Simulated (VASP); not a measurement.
# PH6NO4 (I-42d) in VASP: electric field gradients with r2SCAN

Aim: the electric field gradients of PH6NO4 with r2SCAN.

Program: VASP 6.6.1. These are calculated values, not measurements. Logs are shortened: lines on timing, memory, paths and dates and some standing lists are left out, and cuts for length are marked.

### 1 The cell of the first run

It takes space group I-42d (No. 122, tetragonal). Conventional cell: a = 7.387 Å, b = 7.387 Å, c = 7.948 Å, α = 90.00°, β = 90.00°, γ = 90.00°. Within 1.4 Å of H (site symmetry 1) lie 1 N at 1.04 Å. Within 1.6 Å of H (site symmetry 2) lie 2 O at 1.21 Å. P (site symmetry -4) has 4 O at 1.56 Å within 2.1 Å. N (site symmetry -4) has 4 H at 1.04 Å within 1.4 Å. Within 1.6 Å of O (site symmetry 1) lie 1 H at 1.21 Å and 1 P at 1.56 Å.

### 2 Electric field gradients, r2SCAN

POSCAR reads:

```
PH6NO4
1.0
   -3.6936420000      3.6936420000      3.9742360000
    3.6936420000     -3.6936420000      3.9742360000
    3.6936420000      3.6936420000     -3.9742360000
H P N O
12 2 2 8
Direct
    0.5934160000      0.4593430000      0.9048800000
    0.5544630000      0.6885360000      0.0951200000
    0.4385360000      0.8044630000      0.5951200000
    0.3114640000      0.4065840000      0.8659270000
    0.5406570000      0.4455370000      0.1340730000
    0.1955370000      0.7906570000      0.6340730000
    0.7297480000      0.6250000000      0.6047480000
    0.2093430000      0.8434160000      0.4048800000
    0.0202520000      0.1250000000      0.3952520000
    0.8750000000      0.2702520000      0.8952520000
    0.3750000000      0.9797480000      0.1047480000
    0.1565840000      0.5614640000      0.3659270000
    0.7500000000      0.2500000000      0.5000000000
    0.0000000000      0.0000000000      0.0000000000
    0.5000000000      0.5000000000      0.0000000000
    0.2500000000      0.7500000000      0.5000000000
    0.5530420000      0.9895030000      0.2611910000
    0.7395030000      0.8030420000      0.7611910000
    0.0418510000      0.9783120000      0.2388090000
    0.7283120000      0.2918510000      0.7388090000
    0.0104970000      0.2716880000      0.5635390000
    0.7081490000      0.4469580000      0.4364610000
    0.1969580000      0.9581490000      0.9364610000
    0.0216880000      0.2604970000      0.0635390000
```

INCAR.step1 reads:

```
PREC = Accurate ; ENCUT = 520
ISMEAR = -1 ; SIGMA = 0.02
LREAL = Auto ; LASPH = True
NELM = 100 ; NBANDS = 58
GGA = PE ; ALGO = Normal
EDIFF = 1E-4 ; LWAVE = True
LCHARG = False
```

INCAR.step2 reads:

```
PREC = Accurate ; ENCUT = 520
EDIFF = 1E-8 ; ISMEAR = -1
SIGMA = 0.02 ; LREAL = Auto
LASPH = True ; NELM = 100
ALGO = Normal ; ISIF = 2
LWAVE = False ; LCHARG = False
METAGGA = R2SCAN ; LMIXTAU = True
LEFG = True ; NBANDS = 58
ISTART = 1
```

KPOINTS reads:

```
Automatic mesh
0
Gamma
  5 5 5
```

Potentials or basis: VASP PAW PBE potentials, release 64 (H, P, N, O).

Launch:

```sh
$ cat potpaw_PBE.64/H/POTCAR potpaw_PBE.64/P/POTCAR potpaw_PBE.64/N/POTCAR potpaw_PBE.64/O/POTCAR > POTCAR
$ cp INCAR.step1 INCAR
$ mpirun -np 1 vasp_std > vasp.out
$ cp INCAR.step2 INCAR
$ mpirun -np 1 vasp_std > vasp.out
```

OUTCAR:

```text
PREC = Accurate
   ENCUT = 520
   EDIFF = 1E-8
   ISMEAR = -1
   LREAL = Auto
   LASPH = True
   NELM = 100
   ISIF = 2
   METAGGA = R2SCAN
   ISTART = 1

 ion  position               nearest neighbor table
   1  0.593  0.459  0.905-  15 1.04
   2  0.554  0.689  0.095-  15 1.04
   3  0.439  0.804  0.595-  16 1.04
   4  0.311  0.407  0.866-  15 1.04
   5  0.541  0.446  0.134-  15 1.04
   6  0.196  0.791  0.634-  16 1.04
   7  0.730  0.625  0.605-  18 1.21  22 1.21
   8  0.209  0.843  0.405-  16 1.04
   9  0.020  0.125  0.395-  19 1.21  21 1.21
  10  0.875  0.270  0.895-  20 1.21  24 1.21
  11  0.375  0.980  0.105-  17 1.21  23 1.21
  12  0.157  0.561  0.366-  16 1.04
  13  0.750  0.250  0.500-  17 1.56  20 1.56  21 1.56  22 1.56
  14  0.000  0.000  0.000-  18 1.56  19 1.56  24 1.56  23 1.56
  15  0.500  0.500  0.000-   1 1.04   2 1.04   5 1.04   4 1.04
  16  0.250  0.750  0.500-   3 1.04   6 1.04   8 1.04  12 1.04
  17  0.553  0.990  0.261-  11 1.21  13 1.56
  18  0.740  0.803  0.761-   7 1.21  14 1.56
  19  0.042  0.978  0.239-   9 1.21  14 1.56
  20  0.728  0.292  0.739-  10 1.21  13 1.56
  21  0.010  0.272  0.564-   9 1.21  13 1.56
  22  0.708  0.447  0.436-   7 1.21  13 1.56
  23  0.197  0.958  0.936-  11 1.21  14 1.56
  24  0.022  0.260  0.064-  10 1.21  14 1.56

  LATTYP: Found a body centered tetragonal cell.
 ALAT       =     7.3872840000
 C/A-ratio  =     1.0759667558

  Lattice vectors:

 A1 = (  -3.6936420000,   3.6936420000,   3.9742360000)
 A2 = (   3.6936420000,  -3.6936420000,   3.9742360000)
 A3 = (   3.6936420000,   3.6936420000,  -3.9742360000)

Analysis of symmetry for initial positions (statically):
=====================================================================
 Subroutine PRICEL returns:
 Original cell was already a primitive cell.

 Routine SETGRP: Setting up the symmetry group for a
 body centered tetragonal supercell.

 Subroutine GETGRP returns: Found  8 space group operations
 (whereof  4 operations were pure point group operations)
 out of a pool of 16 trial point group operations.

The static configuration has the point symmetry S_4 .
 The point group associated with its full space group is D_2d.

Analysis of symmetry for dynamics (positions and initial velocities):
=====================================================================
 Subroutine PRICEL returns:
 Original cell was already a primitive cell.

 Routine SETGRP: Setting up the symmetry group for a
 body centered tetragonal supercell.

 Subroutine GETGRP returns: Found  8 space group operations
 (whereof  4 operations were pure point group operations)
 out of a pool of 16 trial point group operations.

The dynamic configuration has the point symmetry S_4 .
 The point group associated with its full space group is D_2d.

 Subroutine INISYM returns: Found  8 space group operations
 (whereof  4 operations are pure point group operations),
 and found     1 'primitive' translations

----------------------------------------------------------------------------------------

                                     Primitive cell

  volume of cell :     216.8819

  direct lattice vectors                    reciprocal lattice vectors
    -3.693642000  3.693642000  3.974236000     0.000000000  0.135367748  0.125810344
     3.693642000 -3.693642000  3.974236000     0.135367748  0.000000000  0.125810344
     3.693642000  3.693642000 -3.974236000     0.135367748  0.135367748  0.000000000

  length of vectors
     6.563576329  6.563576329  6.563576329     0.184804410  0.184804410  0.191438905

[... 116 lines left out ...]
   NELM   =    100;   NELMIN=  2; NELMDL=  0     # of ELM steps
   EDIFF  = 0.1E-07   stopping-criterion for ELM
   LREAL  =      T    real-space projection
   EDIFFG = 0.1E-06   stopping-criterion for IOM
   NSW    =      0    number of steps for IOM
   IBRION =     -1    ionic relax: 0-MD 1-quasi-New 2-CG
   NFREE  =      0    steps in history (QN), initial steepest desc. (CG)
   ISIF   =      2    stress and relaxation
   ISYM   =      2    0-nonsym 1-usesym 2-fastsym
   POTIM  = 0.5000    time-step for ionic-motion
   TEBEG  =    0.0;   TEEND  =   0.0 temperature during run
   PSTRESS=    0.0 pullay stress
   NELECT =      80.0000    total number of electrons
   NUPDOWN=      -1.0000    fix difference up-down
   EMIN   =  10.00;   EMAX   =-10.00  energy-range for DOS
   EFERMI =   0.00;   METHOD = LEGACY
   ISMEAR =    -1;   SIGMA  =   0.02  broadening in eV -4-tet -1-fermi 0-gaus
   EFERMI_NEDOS =   21; number of points for ismear=-14 and -15
   IALGO  =     38    algorithm
   IMIX   =      4    mixing-type and parameters
     AMIX     =   0.40;   BMIX     =  1.00
     AMIX_MAG =   1.60;   BMIX_MAG =  1.00
  volume/ion in A,a.u.               =       9.04        60.98
  Fermi-wavevector in a.u.,A,eV,Ry     =   1.174078  2.218686 18.755086  1.378460
  Thomas-Fermi vector in A             =   2.310481
   LORBIT       =      0    0 simple, 1 ext, 2 COOP (PROOUT), +10 PAW based schemes
   METAGGA = R2SCAN    functional components
   LHFCALC =     F    Hartree Fock is set to
   AEXX    =    0.0000 exact exchange contribution
   IVDW    =     0    specifies the selected vdW correction
   LEPSILON=     F    determine dielectric tensor
   LRPA    =     F    only Hartree local field effects (RPA)
 non-spin polarized calculation
  energy-cutoff  :      520.00
  volume of cell :      216.88
 maximum number of plane-waves:      5862
 NGX is ok and might be reduce to    50
   NGX = 25   NGY = 25   NGZ = 25

 number of electron      80.0000021 magnetization

 Free energy of the ion-electron system (eV)
  ---------------------------------------------------
  ext. energy  EPLUGINS =         0.00000000
  ---------------------------------------------------
  free energy    TOTEN  =      -156.05866819 eV

  energy without entropy =     -156.05866819  energy(sigma->0) =     -156.05866819

 E-fermi :  -0.8707     XC(G=0):  -8.8227

 val. band max:       -1.3741020754   @ k =  -0.4000   0.4000   0.0000
 cond. band min:       4.6511127030   @ k =   0.0000   0.0000   0.0000
 fundamental gap:      6.0252147784
 Fermi energy:        -0.8707182230

 k-point     1 :       0.0000    0.0000    0.0000
  band No.  band energies     occupation
      1     -22.6972      2.00000
      2     -21.9532      2.00000
      3     -20.5694      2.00000
      4     -20.5694      2.00000
      5     -20.3479      2.00000
      6     -19.5552      2.00000
[... 979 lines left out ...]
     51       9.8439      0.00000
     52       9.8439      0.00000
 [bands above 52 left out]

------------------------ aborting loop because EDIFF is reached ----------------------------------------

  FORCE on cell =-STRESS in cart. coord.  units (eV):
  Direction    XX          YY          ZZ          XY          YZ          ZX
  --------------------------------------------------------------------------------------
  -------------------------------------------------------------------------------------
  Total       -6.0071929     -6.0071929     -4.8648943      0.0000000      0.0000000      0.0000000
  in kB      -44.3771002    -44.3771002    -35.9385666      0.0000000      0.0000000      0.0000000
  external PRESSURE =     -41.5642556 kB  Pullay stress =       0.0000000 kB

 VOLUME and BASIS-vectors are now :
 -----------------------------------------------------------------------------
  energy-cutoff  :      520.00
  volume of cell :      216.88
      direct lattice vectors                 reciprocal lattice vectors
    -3.693642000  3.693642000  3.974236000     0.000000000  0.135367748  0.125810344
     3.693642000 -3.693642000  3.974236000     0.135367748  0.000000000  0.125810344
     3.693642000  3.693642000 -3.974236000     0.135367748  0.135367748  0.000000000

 POSITION                                       TOTAL-FORCE (eV/Angst)
 -----------------------------------------------------------------------------------
      2.84709      3.83752      0.58771         0.238970     -0.045409     -0.148011
      0.84656     -0.14388      4.56194        -0.238970      0.045409     -0.148011
      3.54976      0.84656      2.57482         0.045409     -0.238970     -0.148011
      3.54976      2.84709     -0.58771         0.045409      0.238970      0.148011
      0.14388      0.84656      3.38653        -0.045409     -0.238970      0.148011
      4.54020      0.14388      1.39941        -0.238970     -0.045409      0.148011
[... 16 lines left out ...]
      6.27052      0.64738      0.86895         0.467725     -0.128099     -0.338694
      1.11677     -0.64738      0.86895        -0.467725      0.128099     -0.338694
 -----------------------------------------------------------------------------------
    total drift:                                0.000002      0.000002      0.000002

  FREE ENERGIE OF THE ION-ELECTRON SYSTEM (eV)
  ---------------------------------------------------
  free  energy   TOTEN  =      -156.0586681946 eV

  energy  without entropy=     -156.0586681946  energy(sigma->0) =     -156.05866819

 Electric field gradients (V/A^2)
---------------------------------------------------------------------
 ion       V_xx      V_yy      V_zz      V_xy      V_xz      V_yz
---------------------------------------------------------------------
   1      12.005   -12.095     0.090    -4.133   -18.553     3.114
   2      12.005   -12.095     0.089    -4.133    18.554    -3.114
   3     -12.095    12.005     0.089    -4.133    -3.114    18.554
   4     -12.095    12.005     0.090     4.134     3.114    18.554
   5     -12.095    12.005     0.090     4.134    -3.114   -18.553
   6      12.005   -12.095     0.090     4.134   -18.553    -3.114
[... 16 lines left out ...]
  23       8.072    22.287   -30.360   -39.954   -58.229    41.179
  24       8.072    22.287   -30.360   -39.954    58.225   -41.182
---------------------------------------------------------------------

 Electric field gradients after diagonalization (V/A^2)
 (convention: |V_zz| > |V_xx| > |V_yy|)
----------------------------------------------------------------------
 ion       V_xx      V_yy      V_zz     asymmetry (V_yy - V_xx)/ V_zz
----------------------------------------------------------------------
   1     -13.449   -12.784    26.232       0.025
   2     -13.449   -12.784    26.233       0.025
   3     -13.449   -12.784    26.233       0.025
   4     -13.449   -12.784    26.233       0.025
   5     -13.449   -12.784    26.232       0.025
   6     -13.449   -12.784    26.232       0.025
[... 16 lines left out ...]
  23     -73.870   -20.787    94.657       0.561
  24     -73.868   -20.790    94.657       0.561
----------------------------------------------------------------------

           NMR quadrupolar parameters

 Cq : quadrupolar parameter    Cq=e*Q*V_zz/h
 eta: asymmetry parameters     (V_yy - V_xx)/ V_zz
 Q  : nuclear electric quadrupole moment in mb (millibarn)
----------------------------------------------------------------------
 ion       Cq(MHz)       eta       Q (mb)
----------------------------------------------------------------------
   1       0.063       0.025       1.000
   2       0.063       0.025       1.000
   3       0.063       0.025       1.000
   4       0.063       0.025       1.000
   5       0.063       0.025       1.000
   6       0.063       0.025       1.000
[... 16 lines left out ...]
  23       0.229       0.561       1.000
  24       0.229       0.561       1.000
----------------------------------------------------------------------
```

Wall time 24 min (1 thread of Intel Xeon Platinum 8259CL at 2.50GHz (Skylake/Cascade Lake), shared host); peak memory 0.47 GiB.

What came out:

```
Free energy                             : -156.0587 eV
Pressure                                : -4.2 GPa
Largest force                           : 0.592 eV/Å
Band gap on the k mesh                  : 6.03 eV (least direct gap 6.10 eV)
Largest electric field gradient by atom : H +26.2, +4.3 (each value once); P +8.2; N -1.1; O +94.7 V/Å²
```

Forces on the atoms (eV/Å):
```
H    0.239 -0.045 -0.148
H   -0.239  0.045 -0.148
H    0.045 -0.239 -0.148
H    0.045  0.239  0.148
H   -0.045 -0.239  0.148
H   -0.239 -0.045  0.148
H    0.000 -0.014  0.000
H   -0.045  0.239 -0.148
H    0.000  0.014  0.000
H    0.014  0.000  0.000
H   -0.014  0.000  0.000
H    0.239  0.045  0.148
P    0.000  0.000  0.000
P    0.000  0.000  0.000
N    0.000  0.000  0.000
N    0.000  0.000  0.000
O    0.468  0.128  0.339
O    0.128  0.468  0.339
O   -0.128 -0.468  0.339
O   -0.468 -0.128  0.339
O    0.128 -0.468 -0.339
O   -0.128  0.468 -0.339
O    0.468 -0.128 -0.339
O   -0.468  0.128 -0.339
```

Levels at points of the mesh, in eV from the valence-band top:
```
           k point  band 37  band 38  band 39  band 40  band 41  band 42  band 43  band 44
(0.00, 0.00, 0.00)    -0.44    -0.11    -0.08    -0.08     6.03     9.56     9.63     9.63
```

Electric field gradients, principal values (V/Å²):
```tsv
atom	least	middle	greatest (by size)
1 H	-12.784	-13.449	26.232
2 H	-12.784	-13.449	26.233
3 H	-12.784	-13.449	26.233
4 H	-12.784	-13.449	26.233
5 H	-12.784	-13.449	26.232
6 H	-12.784	-13.449	26.232
7 H	-1.508	-2.822	4.330
8 H	-12.784	-13.449	26.232
9 H	-1.508	-2.822	4.330
10 H	-1.508	-2.822	4.330
11 H	-1.508	-2.822	4.330
12 H	-12.784	-13.449	26.233
13 P	-4.075	-4.078	8.154
14 P	-4.075	-4.078	8.154
15 N	0.551	0.554	-1.105
16 N	0.551	0.554	-1.105
17 O	-20.786	-73.868	94.654
18 O	-20.786	-73.868	94.654
19 O	-20.786	-73.871	94.657
20 O	-20.786	-73.871	94.657
21 O	-20.790	-73.868	94.657
22 O	-20.787	-73.870	94.657
23 O	-20.787	-73.870	94.657
24 O	-20.790	-73.868	94.657
```

Caveat: the cell stands under tension; without QUAD_EFG the Cq values of the log hold for a quadrupole moment of 1 mb, not for the nuclei; the PAW data sets were made with another functional, which shifts forces and pressure a little; an odd mesh through Γ misses points on the zone boundary, where band edges can lie.
